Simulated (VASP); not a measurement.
# Fe2O3 (Hematite): cell size against the level of theory, part 2 of 2

Which functional gives the lattice of Fe2O3 (Hematite) as experiment finds it, and is a dearer one worth its cost? The start is a cell from a database of measured crystal structures.

VASP 6.6.1, plane waves and PAW; the level of theory is named at each step.

Still holding for the runs below: The magnetic state follows from one typed start and may not be the lowest. Experiment finds antiferromagnetic order in this phase (below 260 K, pmc:7729397), so this ferromagnetic run describes another state.

So far. Step 5 (Relaxation with r2SCAN): It ends at 10.31 Å³/atom, +2.2 % from the start, with -0.05 GPa left. The conventional cell has a = 5.091 and c = 13.779 Å. The largest moment is 4.18 μB. Step 6 (Relaxation with PBE + D3(BJ)): It ends at 8.669 Å³/atom, -14.1 % from the start, with 0.10 GPa left. The conventional cell has a = 4.757 and c = 13.270 Å. The largest moment is 0.94 μB. That is far more than a functional's usual error. Against plain PBE, the dispersion term moves a by -0.5 % and c by -0.4 %.

## Step 7: Relaxation with r2SCAN + rVV10

This step: r2SCAN with rVV10, spin-polarised from a ferromagnetic start; plane waves and PAW (Fe, O) (VASP 6.6.1).

LUSE_VDW switches on a nonlocal correlation term for dispersion.

The input, INCAR:

```
SYSTEM = Fe2O3
PREC = Accurate
ENCUT = 560
EDIFF = 1E-06
NELM = 100
ISMEAR = -1
SIGMA = 0.05
LREAL = .FALSE.
ALGO = Normal
METAGGA = R2SCAN
LUSE_VDW = .TRUE.
IVDW_NL = 2
BPARAM = 11.95
CPARAM = 0.0093
LASPH = .TRUE.
NBANDS = 56
ISPIN = 2
MAGMOM = 3 3 3 3 0 0 0 0 0 0
LMAXMIX = 4
LORBIT = 11
LWAVE = .FALSE.
LCHARG = .FALSE.
KPAR = 8
IBRION = 2
NSW = 60
ISIF = 3
EDIFFG = -0.01
```

The input, POSCAR:

```
Fe2O3
1.0
    2.5190000000      1.4543453281      4.5906666667
   -2.5190000000      1.4543453281      4.5906666667
    0.0000000000     -2.9086906562      4.5906666667
Fe O
4 6
Direct
    0.3553000000      0.3553000000      0.3553000000
    0.1447000000      0.1447000000      0.1447000000
    0.6447000000      0.6447000000      0.6447000000
    0.8553000000      0.8553000000      0.8553000000
    0.5559000000      0.9441000000      0.2500000000
    0.2500000000      0.5559000000      0.9441000000
    0.9441000000      0.2500000000      0.5559000000
    0.4441000000      0.0559000000      0.7500000000
    0.7500000000      0.4441000000      0.0559000000
    0.0559000000      0.7500000000      0.4441000000
```

The input, KPOINTS:

```
Automatic mesh
0
Gamma
7 7 7
0 0 0
```

The projector-augmented-wave data sets are Fe and O (PBE family, release 64).

Launch:

```
mpirun -np 8 vasp_std
```

Run time: 43 min. Hardware: 8 MPI ranks of AMD EPYC 7R43, shared host; peak memory 7.2 GiB; 5.4 h of CPU time.

Spin moment in the PAW sphere by atom:

```
atom  spin moment in the PAW sphere (μB)
 Fe1                                4.18
 Fe2                                4.18
 Fe3                                4.18
 Fe4                                4.18
  O5                                0.44
  O6                                0.44
  O7                                0.44
  O8                                0.44
  O9                                0.44
 O10                                0.44
```

It ends at 10.24 Å³/atom, +1.5 % from the start, with -0.04 GPa left. The conventional cell has a = 5.084 and c = 13.726 Å. The largest moment is 4.18 μB. Against plain r2SCAN, the dispersion term moves a by -0.1 % and c by -0.4 %.

## Step 8: Relaxation with RPBE

This step: RPBE, spin-polarised from a ferromagnetic start; plane waves and PAW (Fe, O) (VASP 6.6.1).

RPBE by itself binds more weakly than PBE and expands cells.

Edit INCAR of step 7 so:

```diff
@@ -9,8 +9,3 @@
 ALGO = Normal
-METAGGA = R2SCAN
-LUSE_VDW = .TRUE.
-IVDW_NL = 2
-BPARAM = 11.95
-CPARAM = 0.0093
-LASPH = .TRUE.
+GGA = RP
 NBANDS = 56
@@ -18,2 +13,3 @@
 MAGMOM = 3 3 3 3 0 0 0 0 0 0
+LASPH = .TRUE.
 LMAXMIX = 4
```

POSCAR is that of step 7.

KPOINTS is that of step 7.

Launch:

```
mpirun -np 8 vasp_std
```

Run time: 20 min. Hardware: 8 MPI ranks; peak memory 4.7 GiB.

Spin moment in the PAW sphere by atom:

```
atom  spin moment in the PAW sphere (μB)
 Fe1                                1.85
 Fe2                                1.85
 Fe3                                1.85
 Fe4                                1.85
  O5                                0.03
  O6                                0.03
  O7                                0.03
  O8                                0.03
  O9                                0.03
 O10                                0.03
```

It ends at 9.316 Å³/atom, -7.7 % from the start, with -0.03 GPa left. The conventional cell has a = 4.811 and c = 13.940 Å. The largest moment is 1.85 μB.

## Step 9: The cells as a table

This step: relaxed cells at several levels; plane waves and PAW (VASP 6.6.1).

This step runs nothing: it gathers the runs above.

Lengths are those of the conventional cell; cost is the wall time of each run, as given at its step, times its ranks, without the set-up around it. Results by level, by row:

```
         level  volume (Å³/atom)  change from the start (%)  a (Å)  c (Å)  largest site moment (μB)  cost (core minutes)
           LDA              8.24                      -18.4  4.662  13.13                     0.926                  160
        PBEsol              8.46                      -16.2  4.709  13.21                     0.939                  161
           PBE              8.79                      -12.9  4.782  13.32                     0.945                  132
        r2SCAN             10.31                        2.2  5.091  13.78                     4.182                  178
  PBE + D3(BJ)              8.67                      -14.1  4.757  13.27                     0.941                  152
r2SCAN + rVV10             10.24                        1.5  5.084  13.73                     4.183                  347
          RPBE              9.32                       -7.7  4.811  13.94                      1.85                  160
```

## Step 10: Outcome

| Property | Result |
| --- | --- |
| volume, LDA | 8.237 Å³/atom |
| volume, PBEsol | 8.456 Å³/atom |
| volume, PBE | 8.792 Å³/atom |
| volume, r2SCAN | 10.31 Å³/atom |
| volume, PBE + D3(BJ) | 8.669 Å³/atom |
| volume, r2SCAN + rVV10 | 10.24 Å³/atom |
| volume, RPBE | 9.316 Å³/atom |

For Fe2O3 (Hematite) the levels give volumes between 8.237 Å³/atom (LDA) and 10.31 Å³/atom (r2SCAN), a spread of 25.2 %, while the cost of the finished runs spans a factor of 2.6. Only c has a measured value here, so the levels are not ranked on the whole cell. The costs hold the number of ionic steps as well as the price of the functional. r2SCAN, r2SCAN + rVV10 and RPBE ended with a moment of the cell far from the others (20.0, 20.0 and 7.7 against about 4.0 μB), so in another magnetic state, which bears on the volume. Adding D3(BJ) to PBE changes the volume by -1.4 % (a by -0.5 % and c by -0.4 %). Adding rVV10 to r2SCAN changes the volume by -0.7 % (a by -0.1 % and c by -0.4 %). Within 0.02 Å all end in space group R-3c; the runs can't lower the symmetry of the start. Only the typed magnetic starts were tried, so the magnetic ground state may differ and with it the other results. Only ferromagnetic starts were used, while the crystal orders antiferromagnetically, so what depends on the order belongs to another state. The largest site moment differs between levels, from 0.93 μB (LDA) to 4.18 μB (r2SCAN + rVV10); larger moments and larger volumes go together in magnets, so the two can't be judged apart. Each is a single relaxation on the plane waves of the start cell, so larger changes of volume carry a basis-set error that was not tested here.

Comparison with the measured values:

| quantity | measured | LDA | PBEsol | PBE | r2SCAN | PBE + D3(BJ) | r2SCAN + rVV10 | RPBE |
| --- | --- | --- | --- | --- | --- | --- | --- | --- |
| lattice constant c (Å) | 13.7438 | 13.127 (-4.5 %) | 13.209 (-3.9 %) | 13.321 (-3.1 %) | 13.779 (+0.3 %) | 13.270 (-3.4 %) | 13.726 (-0.1 %) | 13.940 (+1.4 %) |

Measured values from pmc:10304495 (2023).

How well it matches: For the lattice constant c, of the levels listed nearest comes r2SCAN + rVV10 (-0.1 %) and farthest LDA (-4.5 %). The runs are ferromagnetic and the sample is antiferromagnetic, so the match is not graded. For lattice constants the calculation has a static lattice, without zero-point motion or thermal expansion.

[Lines on the potential files, build, host, timing and source positions are cut from VASP's logs without a mark.]

[Logs are printed without paths, hosts, clocks, repeated set-up lines and the standing remarks that a program may print on its own settings, such as how far it seeks lower states.]

[Hosts, paths, dates, database ids (printed as entryN), source tags and the programs' standing remarks are cut or masked in the printed files.]

[A measured line is paired with the nearest computed mode of its activity, which favours agreement.]

[In band tables of VASP the shares of atoms and orbitals are scaled to a sum of 1 inside the atoms' spheres.]
